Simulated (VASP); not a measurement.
# LaSb2Au (P4/nmm) in VASP: single point with PBEsol

Aim: the single point of LaSb2Au with PBEsol.

All numbers are computed with VASP 6.6.1; they aren't measurements. Logs are shortened: lines on timing, memory, paths and dates and some standing lists are left out, and cuts for length are marked.

## Step 1: The cell of the first run

The structure is tetragonal, space group P4/nmm (No. 129). The conventional cell has a = 4.419 Å, b = 4.419 Å, c = 10.368 Å, α = 90.00°, β = 90.00°, γ = 90.00°. La (site symmetry 4mm) has 9 Sb at 3.23 to 4.40 Å and 4 Au at 3.42 Å and 4 La at 4.42 Å within 4.5 Å. Within 3.7 Å of Sb (site symmetry 4mm) lie 4 Au at 2.84 Å and 4 La at 3.23 Å. Sb (site symmetry -4m2) has 8 Sb at 3.12 to 4.06 Å and 4 La at 3.39 Å within 4.1 Å. Au (site symmetry -4m2) has 4 Sb at 2.84 Å and 4 Au at 3.12 Å and 4 La at 3.42 Å within 3.7 Å.

## Step 2: Single point, PBEsol

The input, INCAR:

```
PREC = Accurate
ENCUT = 500
EDIFF = 1E-6
ISMEAR = 0
SIGMA = 0.1
LREAL = F
LASPH = T
NELM = 200
ALGO = Normal
ISIF = 2
LWAVE = F
LCHARG = F
GGA = PS
NBANDS = 42
GGA_COMPAT = F
LMAXMIX = 6
```

The input, KPOINTS:

```
regular mesh
0
Gamma
  8 8 4
```

The input, POSCAR:

```
LaSb2Au
1.0
    4.4189022728      0.0000000000      0.0000000000
    0.0000000000      4.4189022728      0.0000000000
    0.0000000000      0.0000000000     10.3681436337
La Sb Au
2 4 2
Direct
    0.5000000000      0.0000000000      0.7480243253
    0.0000000000      0.5000000000      0.2519756747
    0.5000000000      0.0000000000      0.1720278886
    0.0000000000      0.5000000000      0.8279721114
    0.0000000000      0.0000000000      0.5000000000
    0.5000000000      0.5000000000      0.5000000000
    0.0000000000      0.0000000000      0.0000000000
    0.5000000000      0.5000000000      0.0000000000
```

Potentials or basis: VASP PAW PBE potentials, release 64 (La, Sb, Au).

On the command line:

```bash
> cat potpaw_PBE.64/La/POTCAR potpaw_PBE.64/Sb/POTCAR potpaw_PBE.64/Au/POTCAR > POTCAR
> mpirun -np 1 vasp_std > vasp.out
```

OUTCAR:

```text
PREC = Accurate
   ENCUT = 500
   EDIFF = 1E-6
   ISMEAR = 0
   LREAL = F
   LASPH = T
   NELM = 200
   ISIF = 2
   GGA = PS

 ion  position               nearest neighbor table
   1  0.500  0.000  0.748-   4 3.23   4 3.23   4 3.23   4 3.23   6 3.39   6 3.39   5 3.39   5 3.39
                             7 3.42   8 3.42   7 3.42   8 3.42
   2  0.000  0.500  0.252-   3 3.23   3 3.23   3 3.23   3 3.23   5 3.39   6 3.39   6 3.39   5 3.39
                             7 3.42   8 3.42   8 3.42   7 3.42
   3  0.500  0.000  0.172-   7 2.84   8 2.84   8 2.84   7 2.84   2 3.23   2 3.23   2 3.23   2 3.23

   4  0.000  0.500  0.828-   7 2.84   8 2.84   7 2.84   8 2.84   1 3.23   1 3.23   1 3.23   1 3.23

   5  0.000  0.000  0.500-   6 3.12   6 3.12   6 3.12   6 3.12   2 3.39   1 3.39   1 3.39   2 3.39

   6  0.500  0.500  0.500-   5 3.12   5 3.12   5 3.12   5 3.12   2 3.39   2 3.39   1 3.39   1 3.39

   7  0.000  0.000  0.000-   3 2.84   4 2.84   4 2.84   3 2.84   8 3.12   8 3.12   8 3.12   8 3.12
                             1 3.42   2 3.42   2 3.42   1 3.42
   8  0.500  0.500  0.000-   3 2.84   4 2.84   3 2.84   4 2.84   7 3.12   7 3.12   7 3.12   7 3.12
                             2 3.42   1 3.42   2 3.42   1 3.42

  LATTYP: Found a simple tetragonal cell.
 ALAT       =     4.4189022728
 C/A-ratio  =     2.3463165722

  Lattice vectors:

 A1 = (   4.4189022728,   0.0000000000,   0.0000000000)
 A2 = (   0.0000000000,   4.4189022728,   0.0000000000)
 A3 = (   0.0000000000,   0.0000000000,  10.3681436337)

Analysis of symmetry for initial positions (statically):
=====================================================================
 Subroutine PRICEL returns:
 Original cell was already a primitive cell.

 Routine SETGRP: Setting up the symmetry group for a
 simple tetragonal supercell.

 Subroutine GETGRP returns: Found 16 space group operations
 (whereof  8 operations were pure point group operations)
 out of a pool of 16 trial point group operations.

The static configuration has the point symmetry D_2d.
 The point group associated with its full space group is D_4h.

Analysis of symmetry for dynamics (positions and initial velocities):
=====================================================================
 Subroutine PRICEL returns:
 Original cell was already a primitive cell.

 Routine SETGRP: Setting up the symmetry group for a
 simple tetragonal supercell.

 Subroutine GETGRP returns: Found 16 space group operations
 (whereof  8 operations were pure point group operations)
 out of a pool of 16 trial point group operations.

The dynamic configuration has the point symmetry D_2d.
 The point group associated with its full space group is D_4h.

 Subroutine INISYM returns: Found 16 space group operations
 (whereof  8 operations are pure point group operations),
 and found     1 'primitive' translations

----------------------------------------------------------------------------------------

                                     Primitive cell

  volume of cell :     202.4556

  direct lattice vectors                    reciprocal lattice vectors
     4.418902273  0.000000000  0.000000000     0.226300547  0.000000000  0.000000000
     0.000000000  4.418902273  0.000000000     0.000000000  0.226300547  0.000000000
     0.000000000  0.000000000 10.368143634     0.000000000  0.000000000  0.096449281

  length of vectors
     4.418902273  4.418902273 10.368143634     0.226300547  0.226300547  0.096449281

  position of ions in fractional coordinates (direct lattice)
     0.500000000  0.000000000  0.748024325
     0.000000000  0.500000000  0.251975675
     0.500000000  0.000000000  0.172027889
     0.000000000  0.500000000  0.827972111
     0.000000000  0.000000000  0.500000000
     0.500000000  0.500000000  0.500000000
     0.000000000  0.000000000  0.000000000
     0.500000000  0.500000000  0.000000000

  ion indices of the primitive-cell ions
   primitive index   ion index
                 1           1
                 2           2
                 3           3
                 4           4
                 5           5
                 6           6
                 7           7
                 8           8

----------------------------------------------------------------------------------------

 KPOINTS: regular mesh

Automatic generation of k-mesh.
 Grid dimensions read from file:
 generate k-points for:    8    8    4

 Generating k-lattice:

  Cartesian coordinates                     Fractional coordinates (reciprocal lattice)
     0.028287568  0.000000000  0.000000000     0.125000000  0.000000000  0.000000000
     0.000000000  0.028287568  0.000000000     0.000000000  0.125000000  0.000000000
     0.000000000  0.000000000  0.024112320     0.000000000  0.000000000  0.250000000

  Length of vectors
     0.028287568  0.028287568  0.024112320

  Shift w.r.t. Gamma in fractional coordinates (k-lattice)
     0.000000000  0.000000000  0.000000000

 Subroutine IBZKPT returns following result:
 ===========================================

 Found     45 irreducible k-points:

 Following reciprocal coordinates:
            Coordinates               Weight
  0.000000  0.000000  0.000000      1.000000
  0.125000  0.000000  0.000000      4.000000
  0.250000  0.000000  0.000000      4.000000
  0.375000  0.000000  0.000000      4.000000
  0.500000  0.000000  0.000000      2.000000
  0.125000  0.125000  0.000000      4.000000
[... 16 lines left out ...]
  0.375000  0.125000  0.250000     16.000000
  0.500000  0.125000  0.250000      8.000000
 [... further k-points ...]
   k-points           NKPTS =     45   k-points in BZ     NKDIM =     45   number of bands    NBANDS=     42
   number of dos      NEDOS =    301   number of ions     NIONS =      8
   total plane-waves  NPLWV =  81920
   dimension x,y,z NGX =    32 NGY =   32 NGZ =   80
   dimension x,y,z NGXF=    64 NGYF=   64 NGZF=  160
   ions per type =               2   4   2
   NGX,Y,Z   is equivalent  to a cutoff of  12.04, 12.04, 12.83 a.u.
   NGXF,Y,Z  is equivalent  to a cutoff of  24.08, 24.08, 25.65 a.u.
 SYSTEM =  unknown system
   PREC   = accura    normal or accurate (medium, high low for compatibility)
   ISTART =      0    job   : 0-new  1-cont  2-samecut
   ICHARG =      2    charge: 1-file 2-atom 10-const
   ISPIN  =      1    spin polarized calculation?
   LNONCOLLINEAR =      F non collinear calculations
   LSORBIT =      F    spin-orbit coupling
   LASPH  =      T    aspherical Exc in radial PAW
   ENCUT  =  500.0 eV  36.75 Ry    6.06 a.u.   8.06  8.06 18.90*2*pi/ulx,y,z
   NELM   =    200;   NELMIN=  2; NELMDL= -5     # of ELM steps
   EDIFF  = 0.1E-05   stopping-criterion for ELM
   LREAL  =      F    real-space projection
   EDIFFG = 0.1E-04   stopping-criterion for IOM
   NSW    =      0    number of steps for IOM
   IBRION =     -1    ionic relax: 0-MD 1-quasi-New 2-CG
   NFREE  =      0    steps in history (QN), initial steepest desc. (CG)
   ISIF   =      2    stress and relaxation
   ISYM   =      2    0-nonsym 1-usesym 2-fastsym
   POTIM  = 0.5000    time-step for ionic-motion
   TEBEG  =    0.0;   TEEND  =   0.0 temperature during run
   PSTRESS=    0.0 pullay stress
   NELECT =      64.0000    total number of electrons
   NUPDOWN=      -1.0000    fix difference up-down
   EMIN   =  10.00;   EMAX   =-10.00  energy-range for DOS
   EFERMI =   0.00;   METHOD = LEGACY
   ISMEAR =     0;   SIGMA  =   0.10  broadening in eV -4-tet -1-fermi 0-gaus
   EFERMI_NEDOS =   21; number of points for ismear=-14 and -15
   IALGO  =     38    algorithm
   IMIX   =      4    mixing-type and parameters
     AMIX     =   0.40;   BMIX     =  1.00
     AMIX_MAG =   1.60;   BMIX_MAG =  1.00
  volume/ion in A,a.u.               =      25.31       170.78
  Fermi-wavevector in a.u.,A,eV,Ry     =   1.115214  2.107449 16.921597  1.243702
  Thomas-Fermi vector in A             =   2.251817
   LORBIT       =      0    0 simple, 1 ext, 2 COOP (PROOUT), +10 PAW based schemes
   GGA     = PS    functional components
   LHFCALC =     F    Hartree Fock is set to
   AEXX    =    0.0000 exact exchange contribution
   IVDW    =     0    specifies the selected vdW correction
   LEPSILON=     F    determine dielectric tensor
   LRPA    =     F    only Hartree local field effects (RPA)
 non-spin polarized calculation
 Gauss-broadening in eV      SIGMA  =   0.10
  energy-cutoff  :      500.00
  volume of cell :      202.46
 maximum number of plane-waves:      5248
   NGX = 17   NGY = 17   NGZ = 37

 number of electron      63.9999998 magnetization

 Free energy of the ion-electron system (eV)
  ---------------------------------------------------
  ext. energy  EPLUGINS =         0.00000000
  ---------------------------------------------------
  free energy    TOTEN  =       -43.24461656 eV

  energy without entropy =      -43.23223689  energy(sigma->0) =      -43.23842672

 E-fermi :   8.7949     XC(G=0): -10.7615

 val. band max:        8.7616600587   @ k =   0.2500   0.0000   0.2500
 cond. band min:       8.8001709184   @ k =   0.3750   0.1250   0.0000
 fundamental gap:      0.0385108597
 Fermi energy:         8.7949326115

 k-point     1 :       0.0000    0.0000    0.0000
  band No.  band energies     occupation
      1     -23.6608      2.00000
      2     -23.6594      2.00000
      3      -7.6356      2.00000
      4      -7.5100      2.00000
      5      -7.4069      2.00000
      6      -7.4069      2.00000
[... 34 lines left out ...]
     41      11.0485      0.00000
     42      11.0513      0.00000

 k-point     2 :       0.1250    0.0000    0.0000
  band No.  band energies     occupation
      1     -23.6590      2.00000
      2     -23.6578      2.00000
      3      -7.6212      2.00000
      4      -7.5075      2.00000
      5      -7.4565      2.00000
      6      -7.4541      2.00000
[... 34 lines left out ...]
     41      11.0975      0.00000
     42      11.1302      0.00000

 k-point     3 :       0.2500    0.0000    0.0000
  band No.  band energies     occupation
      1     -23.6549      2.00000
      2     -23.6539      2.00000
      3      -7.5876      2.00000
      4      -7.5727      2.00000
      5      -7.5711      2.00000
      6      -7.4949      2.00000
[... 34 lines left out ...]
     41      11.1274      0.00000
     42      11.1416      0.00000

 k-point     4 :       0.3750    0.0000    0.0000
  band No.  band energies     occupation
      1     -23.6506      2.00000
      2     -23.6501      2.00000
      3      -7.6849      2.00000
      4      -7.6813      2.00000
      5      -7.5405      2.00000
      6      -7.4939      2.00000
[... 844 lines left out ...]
     41      11.1162      0.00000
     42      11.1838      0.00000

 k-point    23 :       0.3750    0.1250    0.2500
  band No.  band energies     occupation
      1     -23.6488      2.00000
      2     -23.6485      2.00000
      3      -7.6741      2.00000
      4      -7.6680      2.00000
      5      -7.5241      2.00000
      6      -7.4921      2.00000
[... 34 lines left out ...]
     41      11.1213      0.00000
     42      11.1654      0.00000

 k-point    24 :       0.5000    0.1250    0.2500
  band No.  band energies     occupation
      1     -23.6470      2.00000
      2     -23.6470      2.00000
      3      -7.7132      2.00000
      4      -7.7132      2.00000
      5      -7.4992      2.00000
      6      -7.4992      2.00000
[... 34 lines left out ...]
     41      11.1503      0.00000
     42      11.1998      0.00000

 [... further k-points ...]

------------------------ aborting loop because EDIFF is reached ----------------------------------------

  FORCE on cell =-STRESS in cart. coord.  units (eV):
  Direction    XX          YY          ZZ          XY          YZ          ZX
  --------------------------------------------------------------------------------------
  -------------------------------------------------------------------------------------
  Total       -0.0372669     -0.0372669     -0.1610011      0.0000000      0.0000000      0.0000000
  in kB       -0.2949198     -0.2949198     -1.2741178      0.0000000      0.0000000      0.0000000
  external PRESSURE =      -0.6213192 kB  Pullay stress =       0.0000000 kB

 VOLUME and BASIS-vectors are now :
 -----------------------------------------------------------------------------
  energy-cutoff  :      500.00
  volume of cell :      202.46
      direct lattice vectors                 reciprocal lattice vectors
     4.418902273  0.000000000  0.000000000     0.226300547  0.000000000  0.000000000
     0.000000000  4.418902273  0.000000000     0.000000000  0.226300547  0.000000000
     0.000000000  0.000000000 10.368143634     0.000000000  0.000000000  0.096449281

 POSITION                                       TOTAL-FORCE (eV/Angst)
 -----------------------------------------------------------------------------------
      2.20945      0.00000      7.75562         0.000000      0.000000      0.005211
      0.00000      2.20945      2.61252        -0.000000      0.000000     -0.005211
      2.20945      0.00000      1.78361        -0.000000      0.000000     -0.002800
      0.00000      2.20945      8.58453        -0.000000     -0.000000      0.002800
      0.00000      0.00000      5.18407        -0.000000      0.000000      0.000000
      2.20945      2.20945      5.18407         0.000000     -0.000000      0.000000
      0.00000      0.00000      0.00000        -0.000000     -0.000000      0.000000
      2.20945      2.20945      0.00000        -0.000000      0.000000      0.000000
 -----------------------------------------------------------------------------------
    total drift:                                0.000000     -0.000000     -0.000000

  FREE ENERGIE OF THE ION-ELECTRON SYSTEM (eV)
  ---------------------------------------------------
  free  energy   TOTEN  =       -43.2446165558 eV

  energy  without entropy=      -43.2322368917  energy(sigma->0) =      -43.23842672
```

It took 11 min on 1 thread of Intel Xeon 8259CL, shared host; peak memory 0.53 GiB.

What came out:

- Free energy: -43.2446 eV
- Pressure: -0.1 GPa
- Largest force: 0.005 eV/Å
- Band gap on the k mesh: zero (bands 32 and 33 overlap by 0.94 eV)

Forces in eV/Å, atoms in the order of the input:
```
La   0.000  0.000  0.005
La   0.000  0.000 -0.005
Sb   0.000  0.000 -0.003
Sb   0.000  0.000  0.003
Sb   0.000  0.000  0.000
Sb   0.000  0.000  0.000
Au   0.000  0.000  0.000
Au   0.000  0.000  0.000
```

Stress tensor (GPa, compression positive):
```
-0.03  0.00  0.00
 0.00 -0.03  0.00
 0.00  0.00 -0.13
```

Levels at points of the mesh, in eV from the Fermi level:
| k point | band 30 | band 31 | band 32 | band 33 | band 34 | band 35 |
| --- | --- | --- | --- | --- | --- | --- |
| (0.00, 0.00, 0.00) | -0.61 | -0.04 | 0.47 | 0.47 | 1.36 | 1.72 |
| (0.50, 0.00, 0.00) | -1.41 | -0.78 | -0.78 | -0.42 | -0.42 | 2.06 |
| (0.50, 0.50, 0.00) | -2.00 | -1.73 | -1.73 | 1.65 | 1.65 | 2.20 |
| (0.00, 0.00, 0.50) | -1.10 | -0.16 | 0.53 | 0.53 | 0.83 | 1.78 |
| (0.50, 0.00, 0.50) | -0.73 | -0.54 | -0.54 | 0.16 | 0.16 | 1.44 |
| (0.50, 0.50, 0.50) | -2.00 | -1.77 | -1.77 | 1.82 | 1.82 | 1.89 |

Caveat: the PAW data sets were made with another functional, which shifts forces and pressure a little; spin-orbit coupling is left out, which moves the levels of the heavy elements.
